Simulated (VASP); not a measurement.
# SrC2 (P1) in VASP: a series of runs

SrC2 is run at these levels: PBEsol; tasks: single point.

All numbers are computed with VASP 6.6.1; they aren't measurements. Logs are shortened: lines on timing, memory, paths and dates and some standing lists are left out, and cuts for length are marked.

## Step 1: The cell of the first run

The typed cell holds 3 atoms: a = 3.711 Å, b = 3.711 Å, c = 3.711 Å, α = 85.43°, β = 85.43°, γ = 85.43°.

## Step 2: Single point, PBEsol

INCAR

```
SYSTEM = SrC2
PREC     = Accurate       ! precision mode
ENCUT    = 600            ! plane-wave cutoff, eV
EDIFF    = 1E-6           ! SCF threshold, eV
ISMEAR   = 0              ! smearing method
SIGMA    = 0.01           ! smearing width, eV
LREAL    = .FALSE.        ! projectors in reciprocal space
LASPH    = .TRUE.         ! aspherical terms in the spheres
NELM     = 120            ! most SCF steps
ALGO     = Normal         ! electronic algorithm
ISIF     = 2              ! what is computed and relaxed
LWAVE    = .FALSE.        ! write WAVECAR
LCHARG   = .FALSE.        ! write CHGCAR
GGA      = PS             ! functional
NBANDS   = 16             ! bands
GGA_COMPAT= .FALSE.
```

KPOINTS

```
regular mesh
0
G
  4 4 4
  0 0 0
```

POSCAR

```
SrC2
1.0
    2.5173300000      1.4533800000      2.3066600000
   -2.5173300000      1.4533800000      2.3066600000
    0.0000000000     -2.9067600000      2.3066600000
Sr C
1 2
Direct
    0.9965400000      0.9994000000      0.9982000000
    0.5898733761      0.5970433761      0.5841532478
    0.4097100000      0.4076800000      0.4060300000
```

Potentials or basis: VASP PAW PBE potentials, release 64 (Sr_sv, C).

Launch:

```console
$ cat potpaw_PBE.64/Sr_sv/POTCAR potpaw_PBE.64/C/POTCAR > POTCAR
$ mpirun -np 1 vasp_std > vasp.out
```

OUTCAR:

```text
SYSTEM = SrC2
   PREC = Accurate
   ENCUT = 600
   EDIFF = 1E-6
   ISMEAR = 0
   LREAL = .FALSE.
   LASPH = .TRUE.
   NELM = 120
   ISIF = 2
   GGA = PS

 ion  position               nearest neighbor table
   1  0.997  0.999  0.998-   2 2.82   3 2.84   2 2.92   3 2.94   2 2.96   3 2.96   3 2.96   2 2.97
                             2 3.40   3 3.40   3 3.40   2 3.41   3 3.42   2 3.44
   2  0.590  0.597  0.584-   3 1.26   1 2.82   1 2.92   1 2.96   1 2.97   1 3.40   1 3.41   1 3.44

   3  0.410  0.408  0.406-   2 1.26   1 2.84   1 2.94   1 2.96   1 2.96   1 3.40   1 3.40   1 3.42

  LATTYP: Found a trigonal (rhomboedric) cell.
 ALAT       =     3.7107875322
 COS(alpha) =     0.0795967974

  Lattice vectors:

 A1 = (   2.5173300000,   1.4533800000,   2.3066600000)
 A2 = (  -2.5173300000,   1.4533800000,   2.3066600000)
 A3 = (   0.0000000000,  -2.9067600000,   2.3066600000)

Analysis of symmetry for initial positions (statically):
=====================================================================
 Subroutine PRICEL returns:
 Original cell was already a primitive cell.

 Routine SETGRP: Setting up the symmetry group for a
 trigonal (rhombohedral) supercell.

 Subroutine GETGRP returns: Found  1 space group operations
 (whereof  1 operations were pure point group operations)
 out of a pool of 12 trial point group operations.

The static configuration has the point symmetry C_1 .

Analysis of symmetry for dynamics (positions and initial velocities):
=====================================================================
 Subroutine PRICEL returns:
 Original cell was already a primitive cell.

 Routine SETGRP: Setting up the symmetry group for a
 trigonal (rhombohedral) supercell.

 Subroutine GETGRP returns: Found  1 space group operations
 (whereof  1 operations were pure point group operations)
 out of a pool of 12 trial point group operations.

The dynamic configuration has the point symmetry C_1 .

 Subroutine INISYM returns: Found  1 space group operations
 (whereof  1 operations are pure point group operations),
 and found     1 'primitive' translations

----------------------------------------------------------------------------------------

                                     Primitive cell

  volume of cell :      50.6354

[... 88 lines left out ...]
   ENCUT  =  600.0 eV  44.10 Ry    6.64 a.u.   7.41  7.41  7.41*2*pi/ulx,y,z
   NELM   =    120;   NELMIN=  2; NELMDL= -5     # of ELM steps
   EDIFF  = 0.1E-05   stopping-criterion for ELM
   LREAL  =      F    real-space projection
   EDIFFG = 0.1E-04   stopping-criterion for IOM
   NSW    =      0    number of steps for IOM
   IBRION =     -1    ionic relax: 0-MD 1-quasi-New 2-CG
   NFREE  =      0    steps in history (QN), initial steepest desc. (CG)
   ISIF   =      2    stress and relaxation
   ISYM   =      2    0-nonsym 1-usesym 2-fastsym
   POTIM  = 0.5000    time-step for ionic-motion
   TEBEG  =    0.0;   TEEND  =   0.0 temperature during run
   PSTRESS=    0.0 pullay stress
   NELECT =      18.0000    total number of electrons
   NUPDOWN=      -1.0000    fix difference up-down
   EMIN   =  10.00;   EMAX   =-10.00  energy-range for DOS
   EFERMI =   0.00;   METHOD = LEGACY
   ISMEAR =     0;   SIGMA  =   0.01  broadening in eV -4-tet -1-fermi 0-gaus
   EFERMI_NEDOS =   21; number of points for ismear=-14 and -15
   IALGO  =     38    algorithm
   IMIX   =      4    mixing-type and parameters
     AMIX     =   0.40;   BMIX     =  1.00
     AMIX_MAG =   1.60;   BMIX_MAG =  1.00
  volume/ion in A,a.u.               =      16.88       113.90
  Fermi-wavevector in a.u.,A,eV,Ry     =   1.159705  2.191525 18.298696  1.344916
  Thomas-Fermi vector in A             =   2.296295
   LORBIT       =      0    0 simple, 1 ext, 2 COOP (PROOUT), +10 PAW based schemes
   GGA     = PS    functional components
   LHFCALC =     F    Hartree Fock is set to
   AEXX    =    0.0000 exact exchange contribution
   IVDW    =     0    specifies the selected vdW correction
   LEPSILON=     F    determine dielectric tensor
   LRPA    =     F    only Hartree local field effects (RPA)
 non-spin polarized calculation
 Gauss-broadening in eV      SIGMA  =   0.01
  energy-cutoff  :      600.00
  volume of cell :       50.64
 maximum number of plane-waves:      1706
 NGX is ok and might be reduce to    30
   NGX = 15   NGY = 15   NGZ = 15

 number of electron      18.0000000 magnetization

 Free energy of the ion-electron system (eV)
  ---------------------------------------------------
  ext. energy  EPLUGINS =         0.00000000
  ---------------------------------------------------
  free energy    TOTEN  =       -20.48242072 eV

  energy without entropy =      -20.48242072  energy(sigma->0) =      -20.48242072

 E-fermi :   1.8612     XC(G=0):  -9.8049

 val. band max:        1.8003371198   @ k =   0.2500  -0.2500   0.5000
 cond. band min:       3.4887912331   @ k =   0.0000   0.0000   0.0000
 fundamental gap:      1.6884541133
 Fermi energy:         1.8611912780

 k-point     1 :       0.0000    0.0000    0.0000
  band No.  band energies     occupation
      1     -32.0749      2.00000
      2     -13.9737      2.00000
      3     -13.9707      2.00000
      4     -13.8735      2.00000
      5     -10.9453      2.00000
      6      -0.6724      2.00000
[... 433 lines left out ...]
      3     -14.0842      2.00000
      4     -14.0673      2.00000
      5     -10.4056      2.00000
      6      -2.3091      2.00000
[... 8 lines left out ...]
     15       9.8291      0.00000
     16      11.0199      0.00000

 [... further k-points ...]

------------------------ aborting loop because EDIFF is reached ----------------------------------------

  FORCE on cell =-STRESS in cart. coord.  units (eV):
  Direction    XX          YY          ZZ          XY          YZ          ZX
  --------------------------------------------------------------------------------------
  -------------------------------------------------------------------------------------
  Total       -0.8510538     -0.9254879     -0.3640676     -0.0466558      0.0562276     -0.0659364
  in kB      -26.9285784    -29.2837807    -11.5196285     -1.4762583      1.7791220     -2.0863228
  external PRESSURE =     -22.5773292 kB  Pullay stress =       0.0000000 kB

 VOLUME and BASIS-vectors are now :
 -----------------------------------------------------------------------------
  energy-cutoff  :      600.00
  volume of cell :       50.64
      direct lattice vectors                 reciprocal lattice vectors
     2.517330000  1.453380000  2.306660000     0.198623144  0.114675217  0.144509088
    -2.517330000  1.453380000  2.306660000    -0.198623144  0.114675217  0.144509088
     0.000000000 -2.906760000  2.306660000     0.000000000 -0.229350434  0.144509088

 POSITION                                       TOTAL-FORCE (eV/Angst)
 -----------------------------------------------------------------------------------
     -0.00720     -0.00067      6.90646         0.001140      0.017202      0.020558
     -0.01805      0.02705      4.08526         0.042533     -0.043969      0.276733
      0.00511      0.00775      2.82201        -0.043673      0.026766     -0.297291
 -----------------------------------------------------------------------------------
    total drift:                               -0.000023      0.000041     -0.000030

  FREE ENERGIE OF THE ION-ELECTRON SYSTEM (eV)
  ---------------------------------------------------
  free  energy   TOTEN  =       -20.4824207225 eV

  energy  without entropy=      -20.4824207225  energy(sigma->0) =      -20.48242072
```

stdout:

```text
POSCAR found type information on POSCAR SrC
 POSCAR found :  2 types and       3 ions
 scaLAPACK will be used
 -----------------------------------------------------------------------------
|                                                                             |
|                                                                             |
|     You enforced a specific xc type in the INCAR file but a different       |
|     I HOPE YOU KNOW WHAT YOU ARE DOING!                                     |
|                                                                             |
 -----------------------------------------------------------------------------

 LDA part: xc-table for (Slater+PW92), standard interpolation
 POSCAR, INCAR and KPOINTS ok, starting setup
 FFT: planning ... GRIDC
 FFT: planning ... GRID_SOFT
 FFT: planning ... GRID
 WAVECAR not read
 entering main loop
```

Run time: 33 s. Hardware: 1 thread of Intel Xeon 8481C, shared host; peak memory 0.19 GiB.

What came out:

| Item | Value |
| --- | --- |
| Free energy | -20.4824 eV |
| Pressure | -2.3 GPa |
| Largest force | 0.302 eV/Å |
| Band gap on the k mesh | 1.69 eV (least direct gap 2.45 eV) |

Forces on the atoms (eV/Å):
```
Sr   0.001  0.017  0.021
C    0.043 -0.044  0.277
C   -0.044  0.027 -0.297
```

Stress tensor (GPa, compression positive):
```
-2.69 -0.15 -0.21
-0.15 -2.93  0.18
-0.21  0.18 -1.15
```

Levels at points of the mesh, in eV from the valence-band top:
| k point | band 6 | band 7 | band 8 | band 9 | band 10 | band 11 | band 12 | band 13 |
| --- | --- | --- | --- | --- | --- | --- | --- | --- |
| (0.00, 0.00, 0.00) | -2.47 | -2.35 | -0.80 | -0.76 | 1.69 | 1.75 | 6.16 | 6.23 |
| (0.50, 0.00, 0.00) | -4.50 | -1.77 | -1.01 | -1.00 | 3.70 | 3.99 | 5.95 | 6.42 |
| (0.00, 0.50, 0.00) | -4.57 | -1.72 | -1.04 | -0.95 | 3.71 | 4.04 | 5.97 | 6.45 |
| (0.00, 0.00, 0.50) | -4.48 | -1.78 | -1.01 | -1.00 | 3.71 | 3.98 | 5.94 | 6.42 |
| (0.50, 0.50, 0.00) | -3.88 | -2.44 | -1.44 | -0.74 | 2.25 | 4.75 | 5.45 | 6.43 |
| (0.50, 0.00, 0.50) | -3.83 | -2.43 | -1.51 | -0.74 | 2.23 | 4.65 | 5.53 | 6.47 |
| (0.00, 0.50, 0.50) | -3.87 | -2.44 | -1.45 | -0.74 | 2.25 | 4.73 | 5.47 | 6.43 |
| (0.50, 0.50, 0.50) | -4.86 | -3.02 | -3.01 | -0.01 | 5.55 | 5.72 | 7.79 | 7.79 |

Caveat: the k points lie up to 0.43 Å⁻¹ apart; the PAW data sets were made with another functional, which shifts forces and pressure a little.

## Step 3: Single point, PBEsol

INCAR is that of step 2.

KPOINTS

```
Automatic mesh
0
G
  4 4 4
  0 0 0
```

POSCAR, as its differences from that of step 2:

```diff
@@ -9,3 +9,3 @@
     0.9965400000      0.9994000000      0.9982000000
-    0.5898733761      0.5970433761      0.5841532478
+    0.5887266239      0.5958966239      0.5864467522
     0.4097100000      0.4076800000      0.4060300000
```

Potentials or basis: VASP PAW PBE potentials, release 64 (Sr_sv, C).

Launch:

```console
$ cat potpaw_PBE.64/Sr_sv/POTCAR potpaw_PBE.64/C/POTCAR > POTCAR
$ mpirun -np 1 vasp_std > vasp.out
```

It took 25 s on 1 thread of Intel Xeon 8481C, shared host; peak memory 0.19 GiB.

Results (log left out):

| Property | Result |
| --- | --- |
| Free energy | -20.4828 eV |
| Pressure | -2.3 GPa |
| Largest force | 0.309 eV/Å |
| Band gap on the k mesh | 1.70 eV (least direct gap 2.46 eV) |

Forces in eV/Å, atoms in the order of the input:
```
Sr   0.001  0.012  0.020
C    0.042 -0.024  0.285
C   -0.043  0.012 -0.305
```

Stress tensor (GPa, compression positive):
```
-2.76 -0.15 -0.21
-0.15 -2.87  0.08
-0.21  0.08 -1.12
```

Levels at points of the mesh, in eV from the valence-band top:
```tsv
k point	band 6	band 7	band 8	band 9	band 10	band 11	band 12	band 13
(0.00, 0.00, 0.00)	-2.47	-2.34	-0.79	-0.76	1.70	1.74	6.17	6.22
(0.50, 0.00, 0.00)	-4.49	-1.77	-1.01	-1.00	3.70	3.99	5.95	6.42
(0.00, 0.50, 0.00)	-4.56	-1.72	-1.03	-0.95	3.71	4.04	5.97	6.45
(0.00, 0.00, 0.50)	-4.50	-1.76	-1.01	-1.00	3.71	3.99	5.95	6.43
(0.50, 0.50, 0.00)	-3.87	-2.44	-1.45	-0.74	2.25	4.73	5.47	6.44
(0.50, 0.00, 0.50)	-3.83	-2.43	-1.50	-0.73	2.24	4.66	5.52	6.46
(0.00, 0.50, 0.50)	-3.88	-2.44	-1.44	-0.74	2.25	4.74	5.46	6.43
(0.50, 0.50, 0.50)	-4.86	-3.02	-3.01	0.00	5.57	5.70	7.79	7.79
```

Caveat: the k points lie up to 0.43 Å⁻¹ apart; the PAW data sets were made with another functional, which shifts forces and pressure a little.

## Step 4: Single point, PBEsol

INCAR

```
ALGO = Normal
EDIFF = 1E-6
ENCUT = 600
GGA = PS
GGA_COMPAT = False
ISIF = 2
ISMEAR = 0
LASPH = True
LCHARG = False
LREAL = False
LWAVE = False
NBANDS = 16
NELM = 120
PREC = Accurate
SIGMA = 0.01
```

KPOINTS

```
k-points
0
Gamma
  4 4 4
```

POSCAR, as its differences from that of step 3:

```diff
@@ -9,3 +9,3 @@
     0.9965400000      0.9994000000      0.9982000000
-    0.5887266239      0.5958966239      0.5864467522
+    0.5915935043      0.5987635043      0.5807129913
     0.4097100000      0.4076800000      0.4060300000
```

Launch:

```console
$ cat potpaw_PBE.64/Sr_sv/POTCAR potpaw_PBE.64/C/POTCAR > POTCAR
$ mpirun -np 1 vasp_std > vasp.out
```

Run time: 32 s. Hardware: 1 thread of Intel Xeon 8481C, shared host; peak memory 0.19 GiB.

It converged, with:

```yaml
Free_energy: -20.4815 eV
Pressure: -2.3 GPa
Largest_force: 0.283 eV/Å
Band_gap_on_the_k_mesh: 1.67 eV (least direct gap 2.43 eV)
```

Forces on the atoms (eV/Å):
```
Sr   0.001  0.025  0.021
C    0.044 -0.074  0.254
C   -0.045  0.049 -0.275
```

Stress tensor (GPa, compression positive):
```
-2.59 -0.15 -0.20
-0.15 -3.00  0.32
-0.20  0.32 -1.24
```

Levels at points of the mesh, in eV from the valence-band top:
| k point | band 6 | band 7 | band 8 | band 9 | band 10 | band 11 | band 12 | band 13 |
| --- | --- | --- | --- | --- | --- | --- | --- | --- |
| (0.00, 0.00, 0.00) | -2.48 | -2.36 | -0.81 | -0.76 | 1.67 | 1.75 | 6.14 | 6.23 |
| (0.50, 0.00, 0.00) | -4.52 | -1.76 | -1.03 | -1.00 | 3.69 | 4.00 | 5.94 | 6.42 |
| (0.00, 0.50, 0.00) | -4.59 | -1.71 | -1.05 | -0.95 | 3.70 | 4.04 | 5.97 | 6.45 |
| (0.00, 0.00, 0.50) | -4.46 | -1.81 | -1.04 | -1.00 | 3.70 | 3.95 | 5.93 | 6.40 |
| (0.50, 0.50, 0.00) | -3.91 | -2.45 | -1.43 | -0.75 | 2.25 | 4.77 | 5.41 | 6.42 |
| (0.50, 0.00, 0.50) | -3.83 | -2.44 | -1.53 | -0.74 | 2.22 | 4.63 | 5.53 | 6.47 |
| (0.00, 0.50, 0.50) | -3.88 | -2.44 | -1.47 | -0.75 | 2.23 | 4.71 | 5.47 | 6.43 |
| (0.50, 0.50, 0.50) | -4.87 | -3.03 | -3.01 | -0.01 | 5.51 | 5.74 | 7.78 | 7.78 |

Caveat: the k points lie up to 0.43 Å⁻¹ apart; the PAW data sets were made with another functional, which shifts forces and pressure a little. A k mesh can miss the band edges.

## Step 5: Summary

| cell | gap on the mesh (eV) | pressure (GPa) | largest force (eV/Å) |
| --- | --- | --- | --- |
| as given, atomic positions A | 1.69 | -2.3 | 0.30 |
| as given, atomic positions B | 1.70 | -2.3 | 0.31 |
| as given, atomic positions C | 1.67 | -2.3 | 0.28 |

Alike in all rows: task single point; level PBEsol; potentials or basis VASP PAW PBE potentials, release 64 (Sr_sv, C); no spin polarisation; k mesh 4 × 4 × 4; cutoff (eV) 600; smearing gaussian 0.01 eV.

Caveats: all runs use coarse meshes; the PAW data sets were made with another functional, which shifts forces and pressure a little.

Absolute energies hang on the potentials; compare differences alone.
